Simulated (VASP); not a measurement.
## VASP 6.6.1 run: RbCaBr$_{3}$

INCAR

```
PREC = Accurate
LWAVE = .FALSE.
LASPH = .TRUE.
ISMEAR = -1
GGA = PE
IBRION = -1
ISIF = 2
EDIFF = 1E-7
NELM = 53
SIGMA = 0.02
LCHARG = .FALSE.
NBANDS = 28
ENCUT = 520
LREAL = .FALSE.
NSW = 0
```

KPOINTS

```
KPOINTS created by Atomic Simulation Environment
0
Gamma
4 4 4
0 0 0
```

POSCAR

```
Rb Ca Br
 1.0000000000000000
     0.0000000000000000    5.8048719999999996    0.0000000000000000
     5.8048719999999996    0.0000000000000000    0.0000000000000000
     0.0000000000000000    0.0000000000000000    5.6354020000000000
 Rb  Ca  Br
   1   1   3
Cartesian
  2.9024360000000002  2.9024360000000002  2.8177010000000005
  0.0000000000000000  0.0000000000000000  0.0000000000000000
  2.9024360000000002  0.0000000000000000  0.0000000000000000
  0.0000000000000000  2.9024360000000002  0.0000000000000000
  0.0000000000000000  0.0000000000000000  2.8177010000000005
```

The recommended PBE PAW datasets give the neutral cell 40 valence electrons.

Command

```
mpirun -np 1 vasp_std
```

**Question.** How does this run end, and what does it give?

**Answer.** VASP stopped before the first electronic step.

Standard output (part)

```
|     EEEEEEE  RRRRRR   RRRRRR   OOOOOOO  RRRRRR      ###     ###     ###     |
|     E        R     R  R     R  O     O  R     R     ###     ###     ###     |
|     E        R     R  R     R  O     O  R     R     ###     ###     ###     |
|     EEEEE    RRRRRR   RRRRRR   O     O  RRRRRR       #       #       #      |
|     E        R    R   R    R   O     O  R    R      ###     ###     ###     |
|     EEEEEEE  R     R  R     R  OOOOOOO  R     R     ###     ###     ###     |
|     ERROR: the triple product of the basis vectors is negative exchange     |
|     two basis vectors                                                       |
|       ---->  I REFUSE TO CONTINUE WITH THIS SICK JOB ... BYE!!! <----       |
```

The fault: left-handed cell vectors.

The VASP run behind this (5 atoms in its input) lasted 0.6 s of wall time on one MPI rank of Intel Xeon Platinum 8488C. The host was shared, so the time is rough.
